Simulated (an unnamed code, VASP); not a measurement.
# SnCl4: VASP beside the unnamed code

Aim: how closely do two programs agree when they are given the same cell, functional and k mesh? The cell is taken from a series of runs on this material, whose earlier steps may have relaxed, scaled, displaced or heated it; both programs get it as it stands.

Calculated with the unnamed code; plane waves, with VASP 6.6.1 beside it; PBE and PBEsol.

### Step 1. The starting structure

The cell holds 5 atoms: 1 Sn and 4 Cl. Its edges and angles: a = 5.183 Å, b = 7.330 Å, c = 19.660 Å, α = 90.0°, β = 90.0°, γ = 45.0°. Vacuum lies along c.

### Step 2. VASP: single point, PBE, pair 1

With cell and atoms fixed, the geometry can't cause a difference; cores, projectors, grids and the points listed under the comparison can.

Lines of VASP's logs that name or quote its potential files are left out.

The input, INCAR:

```
SYSTEM = SnCl4
PREC = Accurate
ENCUT = 400
EDIFF = 1E-06
NELM = 120
ISMEAR = 0
SIGMA = 0.01
LREAL = .FALSE.
ALGO = Normal
GGA = PE
NBANDS = 27
LORBIT = 11
LWAVE = .FALSE.
LCHARG = .FALSE.
ISIF = 2
LASPH = .TRUE.
GGA_COMPAT = .FALSE.
EFERMI = MIDGAP
KPAR = 2
```

The input, POSCAR:

```
SnCl4
1.0
    5.1833612505      0.0000000000      0.0000000000
    5.1833612505      5.1833612505      0.0000000000
    0.0000000000      0.0000000000     19.6600000000
Sn Cl
1 4
Direct
    0.0000000000      0.0000000000      0.5000000000
    0.5000000000      0.5000000000      0.5000000000
    0.5000000000      0.0000000000      0.5000000000
    0.0000000000      0.0000000000      0.6184668814
    0.0000000000      0.0000000000      0.3815331186
```

The input, KPOINTS:

```
Automatic mesh
0
Gamma
7 7 1
0 0 0
```

PAW data sets: Sn_d and Cl (PBE family, release 64).

On the command line:

```
> mpirun -np 2 vasp_std
```

Numbers of over 12 decimals in the logs are rounded to 6 here.

What it wrote:

```text
[banner, memory and clock lines left out]
running    2 mpi-ranks, on    1 nodes
 distrk:  each k-point on    1 cores,    2 groups
 distr:  one band on    1 cores,    1 groups

 POSCAR found type information on POSCAR SnCl
 POSCAR found :  2 types and       5 ions
 LDA part: xc-table for (Slater+PW92), standard interpolation
 POSCAR, INCAR and KPOINTS ok, starting setup
 FFT: planning ... GRIDC
 FFT: planning ... GRID_SOFT
 FFT: planning ... GRID
 WAVECAR not read
 entering main loop
       N       E                     dE             d eps       ncg     rms          rms(c)
DAV:   1     0.355196543975E+03    0.35520E+03   -0.14473E+04   620   0.975E+02
DAV:   2     0.479510817324E+02   -0.30725E+03   -0.30012E+03   772   0.232E+02
DAV:   3    -0.139542642805E+02   -0.61905E+02   -0.61671E+02   610   0.117E+02
DAV:   4    -0.161520308423E+02   -0.21978E+01   -0.21893E+01   685   0.302E+01
DAV:   5    -0.162124506607E+02   -0.60420E-01   -0.60291E-01   709   0.475E+00    0.844E+00
DAV:   6    -0.151135290069E+02    0.10989E+01   -0.16334E+00   732   0.155E+01    0.620E+00
DAV:   7    -0.149896046437E+02    0.12392E+00   -0.78134E-01   792   0.683E+00    0.165E+00
DAV:   8    -0.149779393645E+02    0.11665E-01   -0.12227E-01   719   0.326E+00    0.600E-01
DAV:   9    -0.149777240075E+02    0.21536E-03   -0.77319E-03   714   0.695E-01    0.148E-01
DAV:  10    -0.149780073745E+02   -0.28337E-03   -0.70690E-04   688   0.168E-01    0.818E-02
DAV:  11    -0.149782742597E+02   -0.26689E-03   -0.11249E-04   655   0.775E-02    0.246E-02
DAV:  12    -0.149783988550E+02   -0.12460E-03   -0.20878E-05   690   0.262E-02    0.144E-02
DAV:  13    -0.149785341252E+02   -0.13527E-03   -0.15021E-05   667   0.170E-02    0.713E-03
DAV:  14    -0.149786335796E+02   -0.99454E-04   -0.60863E-06   598   0.135E-02    0.731E-03
DAV:  15    -0.149787224899E+02   -0.88910E-04   -0.47015E-06   579   0.102E-02    0.505E-03
DAV:  16    -0.149787619640E+02   -0.39474E-04   -0.32792E-06   595   0.604E-03    0.246E-03
DAV:  17    -0.149787740772E+02   -0.12113E-04   -0.68754E-07   523   0.488E-03    0.110E-03
DAV:  18    -0.149787895715E+02   -0.15494E-04   -0.42703E-07   508   0.288E-03    0.767E-04
DAV:  19    -0.149787968285E+02   -0.72569E-05   -0.17307E-07   480   0.151E-03    0.540E-04
DAV:  20    -0.149788058016E+02   -0.89731E-05   -0.37758E-07   480   0.197E-03    0.705E-04
DAV:  21    -0.149788068559E+02   -0.10543E-05   -0.39829E-08   488   0.894E-04    0.310E-04
DAV:  22    -0.149788074692E+02   -0.61334E-06   -0.25621E-08   449   0.668E-04
   1 F= -.14978807E+02 E0= -.14978807E+02  d E =0.000000E+00
```

OUTCAR, selected parts (step 2):

```text
ion  position               nearest neighbor table
   1  0.000  0.000  0.500-   4 2.33   5 2.33   3 2.59   2 2.59   2 2.59   3 2.59
   2  0.500  0.500  0.500-   1 2.59   1 2.59
   3  0.500  0.000  0.500-   1 2.59   1 2.59
   4  0.000  0.000  0.618-   1 2.33
   5  0.000  0.000  0.382-   1 2.33

  LATTYP: Found a simple tetragonal cell.
 ALAT       =     5.1833612505
 C/A-ratio  =     3.7929056166

 Subroutine GETGRP returns: Found 16 space group operations
 (whereof 16 operations were pure point group operations)

The static configuration has the point symmetry D_4h.

 Found     10 irreducible k-points:

   k-points           NKPTS =     10   k-points in BZ     NKDIM =     10   number of bands    NBANDS=     27

   dimension x,y,z NGX =    36 NGY =   48 NGZ =  128
   dimension x,y,z NGXF=    72 NGYF=   96 NGZF=  256

   ENCUT  =  400.0 eV  29.40 Ry    5.42 a.u.   8.45 11.95 32.06*2*pi/ulx,y,z

   NELECT =      42.0000    total number of electrons

 k-points in reciprocal lattice and weights: Automatic mesh
   0.00000000  0.00000000  0.00000000       0.020
   0.14285714  0.00000000  0.00000000       0.082
   0.28571429  0.00000000  0.00000000       0.082
   0.42857143  0.00000000  0.00000000       0.082
   0.00000000  0.14285714  0.00000000       0.082
   0.28571429  0.14285714  0.00000000       0.163
   0.42857143  0.14285714  0.00000000       0.163
   0.00000000  0.28571429  0.00000000       0.082
   0.42857143  0.28571429  0.00000000       0.163
   0.00000000  0.42857143  0.00000000       0.082

 average (electrostatic) potential at core
       1-112.2827       2 -99.4082       3 -99.4082       4 -99.5100       5 -99.5100

 E-fermi :  -5.0563

 k-point     1 :       0.0000    0.0000    0.0000
  band No.  band energies     occupation
    ...
     17      -6.3749      2.00000
     18      -6.3604      2.00000
     19      -6.3604      2.00000
     20      -6.2320      2.00000
     21      -6.2320      2.00000
     22      -4.4003      0.00000
     23       1.0973      0.00000
     24       1.4622      0.00000
     25       2.0851      0.00000
     26       2.9053      0.00000
    ...

 k-point     2 :       0.1429    0.0000    0.0000
  band No.  band energies     occupation
    ...
     17      -6.2904      2.00000
     18      -6.2875      2.00000
     19      -6.2519      2.00000
     20      -6.1460      2.00000
     21      -6.0870      2.00000
     22      -4.1556      0.00000
     23       1.4109      0.00000
     24       1.5857      0.00000
     25       1.9806      0.00000
     26       1.9973      0.00000
    ...

 k-point     3 :       0.2857    0.0000    0.0000
  band No.  band energies     occupation
    ...
     17      -6.4297      2.00000
     18      -6.3953      2.00000
     19      -6.0404      2.00000
     20      -5.8710      2.00000
     21      -5.8386      2.00000
     22      -3.4483      0.00000
     23       0.1330      0.00000
     24       0.7578      0.00000
     25       1.7335      0.00000
     26       2.2301      0.00000
    ...

  Total       -0.1328664     -0.1328664     -0.2317703      0.0000000     -0.0000000      0.0000000
  in kB       -0.4030132     -0.4030132     -0.7030105      0.0000000     -0.0000000      0.0000000
  external PRESSURE =      -0.5030123 kB  Pullay stress =       0.0000000 kB

  energy-cutoff  :      400.00
  volume of cell :      528.21
      direct lattice vectors                 reciprocal lattice vectors
     5.183361250  0.000000000  0.000000000     0.192925006 -0.192925006  0.000000000
     5.183361250  5.183361250  0.000000000     0.000000000  0.192925006  0.000000000
     0.000000000  0.000000000 19.660000000     0.000000000  0.000000000  0.050864700

 POSITION                                       TOTAL-FORCE (eV/Angst)
 -----------------------------------------------------------------------------------
      0.00000      0.00000      9.83000         0.000000      0.000000      0.000000
      5.18336      2.59168      9.83000         0.000000      0.000000      0.000000
      2.59168      0.00000      9.83000         0.000000      0.000000      0.000000
      0.00000      0.00000     12.15906        -0.000000      0.000000     -0.033115
      0.00000      0.00000      7.50094        -0.000000      0.000000      0.033115
 -----------------------------------------------------------------------------------
    total drift:                                0.000000     -0.000000      0.000000

  FREE ENERGIE OF THE ION-ELECTRON SYSTEM (eV)
  ---------------------------------------------------
  free  energy   TOTEN  =       -14.9788074692 eV

  energy  without entropy=      -14.9788074692  energy(sigma->0) =      -14.97880747

 total charge
# of ion       s       p       d       tot
------------------------------------------
    1        0.998   0.900  10.145  12.043
    2        1.599   3.523   0.000   5.122
    3        1.599   3.523   0.000   5.122
    4        1.613   3.463   0.000   5.076
    5        1.613   3.463   0.000   5.076
--------------------------------------------------
tot          7.421  14.873  10.145  32.439

[... 3 further parts left out ...]
```

### Step 3. The unnamed code: single point, PBE, pair 1

The unnamed code runs on its default PAW (the set named soft_2) files.

The same cell, functional and mesh now go to the unnamed code, which takes its cutoff from its data sets.

The input, input.yaml:

```yaml
crystal:
  lattice:
    - [5.1833612505, 0.0, 0.0]
    - [5.1833612505, 5.1833612505, 0.0]
    - [0.0, 0.0, 19.66]
  atoms:
    - { symbol: Sn, position: [0.0, 0.0, 0.5] }
    - { symbol: Cl, position: [0.5, 0.5, 0.5] }
    - { symbol: Cl, position: [0.5, 0.0, 0.5] }
    - { symbol: Cl, position: [0.0, 0.0, 0.6184668814] }
    - { symbol: Cl, position: [0.0, 0.0, 0.3815331186] }
kpoints:
  mp_grid: { grid: [7, 7, 1] }
scf:
  occupations: { method: fixed }
hamiltonian:
  xc: pbe
  pseudopotentials: { kind: paw }
output:
  optics:
    e_range: [0, 12]
    de: 0.05
    sigma: 0.1
    nscf_kmesh: { grid: [10, 10, 1] }
    bands: { spectra_wanted_up_to: 12 }
```

On the command line:

```
> dft run input.yaml --threads 4 --pin off --max-ram 8192MiB --backend cpu --events-out ev --progress --plain --runs-dir out
```

What it wrote:

```text
Engine: dft, x86_64-unknown-linux-gnu
Pseudopotentials: kind: paw
Pseudopotential: Sn, paw, valence charge 14, recommended cutoff 420 eV (normal), Sn.paw
Pseudopotential: Cl, paw, valence charge 7, recommended cutoff 420 eV (normal), Cl.paw
Functional definition: PBE
  parameter kappa = 0.804
  parameter beta = 0.066725
  exchange = pbe_x(kappa = kappa, mu = beta*pi^2/3)
  correlation = pbe_c(beta = beta)
Crystal: 5 atoms, lattice volume = 528.210 Å³
Basis set: ecut = 420 eV, 10361 PW (Γ)
Bands: 26, of which v1, the nominal top of the filled ones, is band 21 counted from 1 (20 counted from 0)
Symmetry: 16 space group operations
Space group: P4/mmm (ITA 123), of the structure as read, at distance tolerance 8.1e-5 Å
k-points: 10 of 49
Non-local potential: Sn, projectors of the file, l = 0: 2, l = 1: 2, l = 2: 2, l = 3: 2
Non-local potential: Cl, projectors of the file, l = 0: 2, l = 1: 2, l = 2: 2
PAW form: soft (Blöchl's): semilocal exchange-correlation on the pseudo side does not see the compensation charge
PAW one-centre angular grid: Sn, 590 points (default); XC on 64 Gauss nodes
PAW one-centre angular grid: Cl, 110 points (default); XC on 64 Gauss nodes
Initial density: superposition of atomic densities (neutral atoms: chi_scale 0, normalization atom), corrected by the library's trained network
Initial wavefunctions: pseudopotential atomic-orbital guess
Functional: x = pbe(κ = 0.804, μ = 0.219515), c = pbe(β = 0.066725)
SCF iter   1: F=—  HF=-10346.009411 eV  |F-HF|=—  |Δ(HF+E_count)|=         —  Δρ=1.20e-3  dr2=2.00e-2  ethr=1.77e-3  ⟨swp⟩=5.4  Hψ=1223  notcnv=0  defer=20
preconditioner: auto → Resta (q_TF=auto, 1.789 Å⁻¹)  ε∞=1.7  [insulator: Δε(μ)=1.332 eV  Ē_g=10.753 eV  n_scr=58 (ndim 8)  ℏωp=9.1 eV  f_vac=0.700  ε∞_Penn≈1.7  vacuum switching on, ρ_ref=8.4e-3 e/Å³]
SCF iter   2: F=—  HF=-10346.007027 eV  |F-HF|=—  |Δ(HF+E_count)|=   2.38e-3  Δρ=6.24e-4  dr2=3.70e-3  ethr=4.77e-5  ⟨swp⟩=3.1  Hψ=558  notcnv=0  defer=30
SCF iter   3: F=—  HF=-10346.006860 eV  |F-HF|=—  |Δ(HF+E_count)|=   1.67e-4  Δρ=2.31e-4  dr2=4.16e-4  ethr=8.82e-6  ⟨swp⟩=3.0  Hψ=387  notcnv=0  defer=30
SCF iter   4: F=—  HF=-10346.007662 eV  |F-HF|=—  |Δ(HF+E_count)|=   8.02e-4  Δρ=4.95e-5  dr2=1.36e-5  ethr=9.91e-7  ⟨swp⟩=3.6  Hψ=486  notcnv=0  defer=30
SCF iter   5: F=—  HF=-10346.007680 eV  |F-HF|=—  |Δ(HF+E_count)|=   1.83e-5  Δρ=1.39e-5  dr2=1.23e-6  ethr=3.23e-8  ⟨swp⟩=2.3  Hψ=469  notcnv=0  defer=27
SCF iter   6: F=—  HF=-10346.007747 eV  |F-HF|=—  |Δ(HF+E_count)|=   6.73e-5  Δρ=3.49e-6  dr2=4.28e-8  ethr=2.94e-9  ⟨swp⟩=2.0  Hψ=377  notcnv=0  defer=24
SCF iter   7: F=—  HF=-10346.007747 eV  |F-HF|=—  |Δ(HF+E_count)|=   1.26e-8  Δρ=1.35e-6  dr2=9.50e-9  ethr=1.02e-10  ⟨swp⟩=2.0  Hψ=442  notcnv=0  defer=24
SCF iter   8: F=—  HF=-10346.007747 eV  |F-HF|=—  |Δ(HF+E_count)|=  1.69e-10  Δρ=1.52e-7  dr2=8.58e-11  ethr=2.26e-11  ⟨swp⟩=2.2  Hψ=411  notcnv=0  defer=24
SCF iter   9: F=—  HF=-10346.007747 eV  |F-HF|=—  |Δ(HF+E_count)|=  1.02e-10  Δρ=4.92e-8  dr2=1.07e-11  ethr=1.00e-12  ⟨swp⟩=15.6  Hψ=1613  notcnv=0
SCF iter  10: F=-10346.007747 eV  HF=-10346.007747 eV  |F-HF|=0.00e0  |Δ(HF+E_count)|=  1.82e-12  Δρ=6.94e-9  dr2=2.33e-13  ethr=1.00e-12  ⟨swp⟩=2.2  Hψ=512  notcnv=0
SCF 1 converged in 10 iterations: F = -10346.007747 eV  dr2 = 2.33e-13
  greatest PAW one-centre occupation: 0.993 electrons in one spin orbital (limit 2), on the Sn atom at site 0 (counted from 0), in its partial waves of l = 2
NSCF: frozen V_eff on 21 k-points
NSCF: frozen V_eff on 1 k-points
[...]
output.optics: what the bands over the 70 summed would add to eps1, eps2 and the energy-loss function is held between a lower and an upper bound (9 Lanczos steps). eps1, eps2 and their loss function (loss_summed_bands) are given on every row as the summed bands alone make them. Along an axis, on a row where the two bounds hold the loss function to about 1 % of the greater of itself and 0.5 % of |1/eps|, its cell (loss_completed) is given, with the completed eps1 and eps2 that it is formed of (a cell that is left empty reads nan in the table and null in the record). The two bounds hold it so along every axis on all 241 rows up to 12.000 eV. [rest of the remark cut]
SCF converged after 10 iterations
Free energy (F): -10346.007747 eV
Harris-Foulkes:  -10346.007747 eV  (|F-HF|=0.00e0)
Internal energy: -10346.007747 eV  (E = F + TS)
E sigma→0 (E₀):  -10346.007747 eV
Fermi energy:    -5.341580 eV
--- Per-component energies (eV) ---
  E_band       = -582.146989
  E_kinetic    = 827.564696
  E_local      = -14006.452845  (includes V_loc(G=0)·N_el)
  E_nonlocal   = 83.804085
  E_hartree    = 6722.070674
  E_xc         = -806.063532
  E_vxc        = -578.046831  (∫ρ·V_xc dr)
  E_paw        = -6780.122572  (= ΣΔE_a)
  E_vpaw       = -353.157800  (= ΣTr[D̂ρ^β])
  E_aug_tail   = 0.000364  (compensation charges beyond the density's cutoff)
  E_ewald      = 3613.191382
  E_smearing   = -0.000000  (= −TS)
  E_closure    = -0.000000  (closes the sum)
  Σ components = -10346.007747   (vs F -10346.007747, Δ=0.00e0)
--- Band table (eV; the first three rows and the last of 10) ---
  k-point 0: bands = [... 17 lower, -5.9919, -5.9919, -5.8627, -5.8627, -4.0512, 1.4626, 1.8262, 2.4232, ... 1 higher]
  k-point 1: bands = [... 17 lower, -6.0379, -5.9055, -5.8613, -5.7434, -3.9208, 1.6217, 1.8930, 2.4789, ... 1 higher]
  k-point 2: bands = [... 17 lower, -6.0535, -5.9774, -5.8579, -5.4865, -3.5001, 1.0894, 2.0784, 2.0804, ... 1 higher]
  k-point 9: bands = [... 17 lower, -6.2772, -5.4310, -5.3462, -5.3416, -1.9209, -0.9710, -0.4234, 1.9541, ... 1 higher]
```

The job ended after 26 s (4 threads of Intel Xeon Platinum 8488C (Sapphire Rapids), shared host; peak memory 1.8 GiB).

### Step 4. Comparison

Known differences besides the potentials themselves: fixed occupations in the unnamed code, narrow Gaussian smearing in VASP; the cutoff is 420 eV in the unnamed code and 400 eV in VASP. Total energies have different zeros and are not compared.

Both answers:

| quantity | unnamed code | VASP | difference |
| --- | --- | --- | --- |
| gap on the k mesh (eV) | 1.290 | 1.312 | -0.022 |

A gap on the mesh is an upper bound, since the band edges may lie between its points. Where the cell holds vacuum, a pressure given here is an average over it and none of the material.

### Step 5. VASP: single point, PBEsol

A single point takes one fixed geometry, so differences don't come from the geometry; what else differs is listed under the comparison.

INCAR: that of step 2 with these lines changed.

```diff
@@ -9,3 +9,3 @@
 ALGO = Normal
-GGA = PE
+GGA = PS
 NBANDS = 27
```

POSCAR is that of step 2.

KPOINTS is that of step 2.

On the command line:

```
> mpirun -np 2 vasp_std
```

What it wrote:

```text
[banner, memory and clock lines left out]
running    2 mpi-ranks, on    1 nodes
[...]
|                                                                             |
|               ----> ADVICE to this user running VASP <----                  |
|                                                                             |
|     You enforced a specific xc type in the INCAR file but a different       |
|     [... a line on the potential file left out ...]
|     I HOPE YOU KNOW WHAT YOU ARE DOING!                                     |
|                                                                             |

 LDA part: xc-table for (Slater+PW92), standard interpolation
 POSCAR, INCAR and KPOINTS ok, starting setup
[...]
entering main loop
       N       E                     dE             d eps       ncg     rms          rms(c)
DAV:   1     0.354021469853E+03    0.35402E+03   -0.14468E+04   620   0.975E+02
DAV:   2     0.471998810962E+02   -0.30682E+03   -0.29974E+03   764   0.232E+02
DAV:   3    -0.148240235602E+02   -0.62024E+02   -0.61789E+02   615   0.117E+02
DAV:   4    -0.170177405073E+02   -0.21937E+01   -0.21849E+01   693   0.300E+01
[...]
DAV:  20    -0.159752874811E+02   -0.92269E-05   -0.33421E-07   482   0.189E-03    0.956E-04
DAV:  21    -0.159752887490E+02   -0.12679E-05   -0.40749E-08   488   0.106E-03    0.295E-04
DAV:  22    -0.159752894928E+02   -0.74381E-06   -0.24957E-08   468   0.573E-04
   1 F= -.15975289E+02 E0= -.15975289E+02  d E =0.000000E+00
```

From OUTCAR (step 5):

```text
  Total       -1.3768842     -1.3768842     -1.7141387      0.0000000      0.0000000      0.0000000
  in kB       -4.1763948     -4.1763948     -5.1993622      0.0000000      0.0000000      0.0000000
  external PRESSURE =      -4.5173839 kB  Pullay stress =       0.0000000 kB

 POSITION                                       TOTAL-FORCE (eV/Angst)
 -----------------------------------------------------------------------------------
      0.00000      0.00000      9.83000        -0.000000      0.000000      0.000000
      5.18336      2.59168      9.83000        -0.000000      0.000000      0.000000
      2.59168      0.00000      9.83000        -0.000000      0.000000      0.000000
      0.00000      0.00000     12.15906        -0.000000     -0.000000     -0.354324
      0.00000      0.00000      7.50094         0.000000      0.000000      0.354324
 -----------------------------------------------------------------------------------
    total drift:                                0.000000     -0.000000      0.000000

  FREE ENERGIE OF THE ION-ELECTRON SYSTEM (eV)
  ---------------------------------------------------
  free  energy   TOTEN  =       -15.9752894928 eV

  energy  without entropy=      -15.9752894928  energy(sigma->0) =      -15.97528949

[... 2 parts as in an earlier step ...]

[... 1 further part left out ...]
[key lines of the parts left out:]
E-fermi :  -5.0673
```

### Step 6. The unnamed code: single point, PBEsol

The same cell, functional and mesh now go to the unnamed code, which takes its cutoff from its data sets.

The cell is taken from a series of runs on this material, whose earlier steps may have relaxed, scaled, displaced or heated it; both programs get it as it stands.

input.yaml: that of step 3 with these lines changed.

```diff
@@ -16,3 +16,3 @@
 hamiltonian:
-  xc: pbe
+  xc: pbesol
   pseudopotentials: { kind: paw }
```

On the command line:

```
> dft run input.yaml --threads 4 --pin off --max-ram 8192MiB --backend cpu --events-out ev --progress --plain --runs-dir out
```

What it wrote:

```text
[...]
Crystal: 5 atoms, lattice volume = 528.210 Å³
Basis set: ecut = 420 eV, 10361 PW (Γ)
Bands: 26, of which v1, the nominal top of the filled ones, is band 21 counted from 1 (20 counted from 0)
Symmetry: 16 space group operations
[...]
k-points: 10 of 49
[...]
--- Band table (eV; the first three rows and the last of 10) ---
  k-point 0: bands = [... 17 lower, -5.9842, -5.9842, -5.8625, -5.8625, -4.0898, 1.5262, 1.8975, 2.4168, ... 1 higher]
  k-point 1: bands = [... 17 lower, -6.0308, -5.9057, -5.8610, -5.7406, -3.9609, 1.6878, 1.9560, 2.4334, ... 1 higher]
  k-point 2: bands = [... 17 lower, -6.0515, -5.9767, -5.8577, -5.4793, -3.5436, 1.0085, 2.1115, 2.1429, ... 1 higher]
  k-point 9: bands = [... 17 lower, -6.2841, -5.4154, -5.3364, -5.3317, -1.9897, -1.0784, -0.4998, 1.8648, ... 1 higher]
[key lines of the parts left out:]
SCF converged after 10 iterations
Free energy (F): -10196.733083 eV
Fermi energy:    -5.331670 eV
```

It took 27 s on 4 threads of Intel Xeon Platinum 8488C (Sapphire Rapids), shared host; peak memory 1.7 GiB.

(Part 1 of 2 ends here.)

[Lines on the potential files, build, host, timing and source positions are cut from VASP's logs without a mark.]

[Logs are printed without paths, hosts, clocks, repeated set-up lines and the standing remarks that a program may print on its own settings, such as how far it seeks lower states.]

[Hosts, paths, dates, database ids (printed as entryN), source tags and the programs' standing remarks are cut or masked in the printed files.]

[VASP runs that did not converge can be left out without a line of their own.]
